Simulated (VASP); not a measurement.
Runs of VASP 6.6.1 on Sr6Ti5CoO18 (a cell with a defect). The cell holds a defect, 30 atoms: a = 11.710 Å, b = 5.520 Å, c = 7.807 Å, α = 90.00°, β = 90.00°, γ = 45.00°. 

```csv
task,level,U,fixed moment (μB),cell,k mesh,grid for exact exchange (PRECFOCK),screening parameter,mesh quality,moment (μB),largest force (eV/Å)
relaxation of the atoms,PBEsol+U,Co d U = 4 eV,1,"atoms relaxed from: atoms moved at random, drawn with an rms of 0.05 Å",2 × 4 × 2,-,-,coarse,1.00,0.02
single point,PBEsol+U,Co d U = 4 eV,-,as given,2 × 4 × 2,-,-,not flagged,1.00,0.13
single point,HSE06,-,1,as given,2 × 2 × 2,Fast,0.2 1/A,coarse,1.00,(a)
single point,PBEsol+U,Co d U = 4 eV,5,as given,2 × 4 × 2,-,-,coarse,5.00,1.14
single point,PBEsol+U,Co d U = 4 eV,1,as given,3 × 5 × 3,-,-,not flagged,1.00,0.12
```

Alike in all rows: potentials or basis VASP PAW PBE potentials, release 64 (Co, Sr_sv, Ti_sv, O); spin collinear, ferromagnetic start; cutoff (eV) 450; smearing gaussian 0.03 eV.

Q: Estimate the missing entries.

A: (a) 0.20.

Caveats: some runs use coarse meshes; the PAW data sets were made with another functional, which shifts forces and pressure a little; the total moment is fixed, so each spin has its own Fermi level (some runs).

Wall times with 30 atoms in the input: PBEsol+U single point (3 runs), 5.7 to 14 min each; HSE06 single point, 30 min; PBEsol+U relaxation, 57 min. They ran on 8 MPI ranks of AMD EPYC 9R45 (Zen 5). Launch command: `mpirun -np 8 vasp_std > vasp.out`. Each time covers all that its run computed. The hosts were shared with other jobs.
